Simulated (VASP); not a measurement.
# RbRhO3 (Pm-3m) in VASP: single point with PBEsol

Aim: the single point of RbRhO3 with PBEsol.

Everything below comes from runs of VASP 6.6.1. Logs are shortened: lines on timing, memory, paths and dates and some standing lists are left out, and cuts for length are marked.

### Step 1. The cell of the first run

Symmetry: Pm-3m, No. 221, cubic system. The conventional cell has a = 3.953 Å, b = 3.953 Å, c = 3.953 Å, α = 90.00°, β = 90.00°, γ = 90.00°. Rb (site symmetry m-3m) has 12 O at 2.80 Å and 8 Rh at 3.42 Å within 3.7 Å. Within 2.6 Å of Rh (site symmetry m-3m) lie 6 O at 1.98 Å. O (site symmetry 4/mmm) has 2 Rh at 1.98 Å within 2.6 Å.

### Step 2. Single point, PBEsol, collinear spin, ferromagnetic start

Input file INCAR:

```
ALGO = Normal ; EDIFF = 1E-6
ENCUT = 520 ; GGA = PS
ISIF = 2 ; ISMEAR = 1
ISPIN = 2 ; LASPH = True
LCHARG = False ; LMAXMIX = 4
LORBIT = 11 ; LREAL = False
LWAVE = False ; MAGMOM = 0 0.5 0 0 0
NBANDS = 33 ; NELM = 150
PREC = Accurate ; SIGMA = 0.05
```

Input file KPOINTS:

```
k-points
0
Gamma
  10 10 10
```

Input file POSCAR:

```
RbRhO3
1.0
    3.9530631265      0.0000000000      0.0000000000
    0.0000000000      3.9530631265      0.0000000000
    0.0000000000      0.0000000000      3.9530631265
Rb Rh O
1 1 3
Direct
    0.0000000000      0.0000000000      0.0000000000
    0.5000000000      0.5000000000      0.5000000000
    0.5000000000      0.5000000000      0.0000000000
    0.5000000000      0.0000000000      0.5000000000
    0.0000000000      0.5000000000      0.5000000000
```

Potentials or basis: VASP PAW PBE potentials, release 64 (Rb_sv, Rh_pv, O).

Launch:

```bash
$ cat potpaw_PBE.64/Rb_sv/POTCAR potpaw_PBE.64/Rh_pv/POTCAR potpaw_PBE.64/O/POTCAR > POTCAR
$ mpirun -np 1 vasp_std > vasp.out
```

OUTCAR:

```text
EDIFF = 1E-6
   ENCUT = 520
   GGA = PS
   ISIF = 2
   ISMEAR = 1
   ISPIN = 2
   LASPH = True
   LORBIT = 11
   LREAL = False
   NELM = 150
   PREC = Accurate

 ion  position               nearest neighbor table
   1  0.000  0.000  0.000-   3 2.80   4 2.80   5 2.80   4 2.80   5 2.80   3 2.80   5 2.80   5 2.80
                             3 2.80   4 2.80   4 2.80   3 2.80   2 3.42   2 3.42   2 3.42   2 3.42
   2  0.500  0.500  0.500-   3 1.98   4 1.98   5 1.98   3 1.98   4 1.98   5 1.98   1 3.42   1 3.42
                             1 3.42   1 3.42   1 3.42   1 3.42   1 3.42   1 3.42
   3  0.500  0.500  0.000-   2 1.98   2 1.98   1 2.80   1 2.80   1 2.80   1 2.80
   4  0.500  0.000  0.500-   2 1.98   2 1.98   1 2.80   1 2.80   1 2.80   1 2.80
   5  0.000  0.500  0.500-   2 1.98   2 1.98   1 2.80   1 2.80   1 2.80   1 2.80

  LATTYP: Found a simple cubic cell.
 ALAT       =     3.9530631265

  Lattice vectors:

 A1 = (   3.9530631265,   0.0000000000,   0.0000000000)
 A2 = (   0.0000000000,   3.9530631265,   0.0000000000)
 A3 = (   0.0000000000,   0.0000000000,   3.9530631265)

Analysis of symmetry for initial positions (statically):
=====================================================================
 Subroutine PRICEL returns:
 Original cell was already a primitive cell.

 Routine SETGRP: Setting up the symmetry group for a
 simple cubic supercell.

 Subroutine GETGRP returns: Found 48 space group operations
 (whereof 48 operations were pure point group operations)
 out of a pool of 48 trial point group operations.

The static configuration has the point symmetry O_h .

Analysis of symmetry for dynamics (positions and initial velocities):
=====================================================================
 Subroutine PRICEL returns:
 Original cell was already a primitive cell.

 Routine SETGRP: Setting up the symmetry group for a
 simple cubic supercell.

 Subroutine GETGRP returns: Found 48 space group operations
 (whereof 48 operations were pure point group operations)
 out of a pool of 48 trial point group operations.

The dynamic configuration has the point symmetry O_h .

Analysis of structural, dynamic, and magnetic symmetry:
=====================================================================
 Subroutine PRICEL returns:
 Original cell was already a primitive cell.

 Routine SETGRP: Setting up the symmetry group for a
 simple cubic supercell.

 Subroutine GETGRP returns: Found 48 space group operations
 (whereof 48 operations were pure point group operations)
 out of a pool of 48 trial point group operations.

The overall configuration has the point symmetry O_h .
[... 132 lines left out ...]
   AEXX    =    0.0000 exact exchange contribution
   IVDW    =     0    specifies the selected vdW correction
   LEPSILON=     F    determine dielectric tensor
   LRPA    =     F    only Hartree local field effects (RPA)
 spin polarized calculation
 Methfessel and Paxton  Order N= 1 SIGMA  =   0.05
  energy-cutoff  :      520.00
  volume of cell :       61.77
 maximum number of plane-waves:      1743
 NGX is ok and might be reduce to    30
   NGX = 15   NGY = 15   NGZ = 15

 number of electron      41.9999980 magnetization       1.5093741

 Free energy of the ion-electron system (eV)
  ---------------------------------------------------
  ext. energy  EPLUGINS =         0.00000000
  ---------------------------------------------------
  free energy    TOTEN  =       -28.79438035 eV

  energy without entropy =      -28.79483649  energy(sigma->0) =      -28.79453240

 E-fermi :   3.5910     XC(G=0): -11.5848

 val. band max:        3.5873016211   @ k =   0.5000   0.4000   0.1000
 cond. band min:       3.5942108872   @ k =   0.3000   0.3000   0.1000
 fundamental gap:      0.0069092661
 Fermi energy:         3.5909567154

 spin component 1

 k-point     1 :       0.0000    0.0000    0.0000
  band No.  band energies     occupation
      1     -44.8482      1.00000
      2     -44.8482      1.00000
      3     -44.8481      1.00000
      4     -20.4703      1.00000
      5     -14.7137      1.00000
      6     -14.0397      1.00000
[... 853 lines left out ...]
     32      19.2200      0.00000
     33      20.4188      0.00000

 [... further k-points ...]

 spin component 2

 k-point     1 :       0.0000    0.0000    0.0000
  band No.  band energies     occupation
      1     -44.2640      1.00000
      2     -44.2640      1.00000
      3     -44.2640      1.00000
      4     -20.4479      1.00000
      5     -14.3609      1.00000
      6     -13.6525      1.00000
[... 853 lines left out ...]
     32      19.3987      0.00000
     33      20.5845      0.00000

 [... further k-points ...]
[... 5 lines left out ...]
  --------------------------------------------------------------------------------------
  -------------------------------------------------------------------------------------
  Total       -0.5438588     -0.5438588     -0.5438588      0.0000000     -0.0000000      0.0000000
  in kB      -14.1057273    -14.1057273    -14.1057273      0.0000000     -0.0000000      0.0000000
  external PRESSURE =     -14.1057273 kB  Pullay stress =       0.0000000 kB

 VOLUME and BASIS-vectors are now :
 -----------------------------------------------------------------------------
  energy-cutoff  :      520.00
  volume of cell :       61.77
      direct lattice vectors                 reciprocal lattice vectors
     3.953063127  0.000000000  0.000000000     0.252968386  0.000000000  0.000000000
     0.000000000  3.953063127  0.000000000     0.000000000  0.252968386  0.000000000
     0.000000000  0.000000000  3.953063127     0.000000000  0.000000000  0.252968386

 POSITION                                       TOTAL-FORCE (eV/Angst)
 -----------------------------------------------------------------------------------
      0.00000      0.00000      0.00000         0.000000      0.000000      0.000000
      1.97653      1.97653      1.97653         0.000000      0.000000      0.000000
      1.97653      1.97653      0.00000         0.000000      0.000000      0.000000
      1.97653      0.00000      1.97653         0.000000      0.000000      0.000000
      0.00000      1.97653      1.97653         0.000000      0.000000      0.000000
 -----------------------------------------------------------------------------------
    total drift:                                0.000000      0.000000     -0.000000

  FREE ENERGIE OF THE ION-ELECTRON SYSTEM (eV)
  ---------------------------------------------------
  free  energy   TOTEN  =       -28.7943803534 eV

  energy  without entropy=      -28.7948364925  energy(sigma->0) =      -28.79453240

 total charge

# of ion       s       p       d       tot
------------------------------------------
    1        1.946   5.356   0.061   7.363
    2        0.357   6.395   6.755  13.507
    3        1.566   3.359   0.000   4.925
    4        1.566   3.359   0.000   4.925
    5        1.566   3.359   0.000   4.925
--------------------------------------------------
tot          7.000  21.829   6.816  35.645

 magnetization (x)

# of ion       s       p       d       tot
------------------------------------------
    1        0.001   0.011   0.002   0.014
    2       -0.001  -0.002   0.691   0.688
    3        0.004   0.213   0.000   0.217
    4        0.004   0.213   0.000   0.217
    5        0.004   0.213   0.000   0.217
--------------------------------------------------
tot          0.011   0.649   0.693   1.353
```

stdout:

```text
POSCAR found type information on POSCAR RbRhO
 POSCAR found :  3 types and       5 ions
 scaLAPACK will be used
 -----------------------------------------------------------------------------
|                                                                             |
|                                                                             |
|     You enforced a specific xc type in the INCAR file but a different       |
|     I HOPE YOU KNOW WHAT YOU ARE DOING!                                     |
|                                                                             |
 -----------------------------------------------------------------------------

 LDA part: xc-table for (Slater+PW92), standard interpolation
 POSCAR, INCAR and KPOINTS ok, starting setup
 FFT: planning ... GRIDC
 FFT: planning ... GRID_SOFT
 FFT: planning ... GRID
 WAVECAR not read
 entering main loop
```

Run time: 2.7 min. Hardware: 1 thread of Intel Xeon Platinum 8488C (Sapphire Rapids), shared host; peak memory 0.31 GiB.

What came out:

```yaml
Free_energy: -28.7944 eV
Pressure: -1.4 GPa
Net_moment: 1.51 μB per cell
Site_moments: Rb +0.01; Rh +0.69; O +0.22 μB
Valence_electrons_inside_the_program's_atomic_spheres: Rb 7.36; Rh 13.51; O 4.92
```

Caveat: the PAW data sets were made with another functional, which shifts forces and pressure a little.
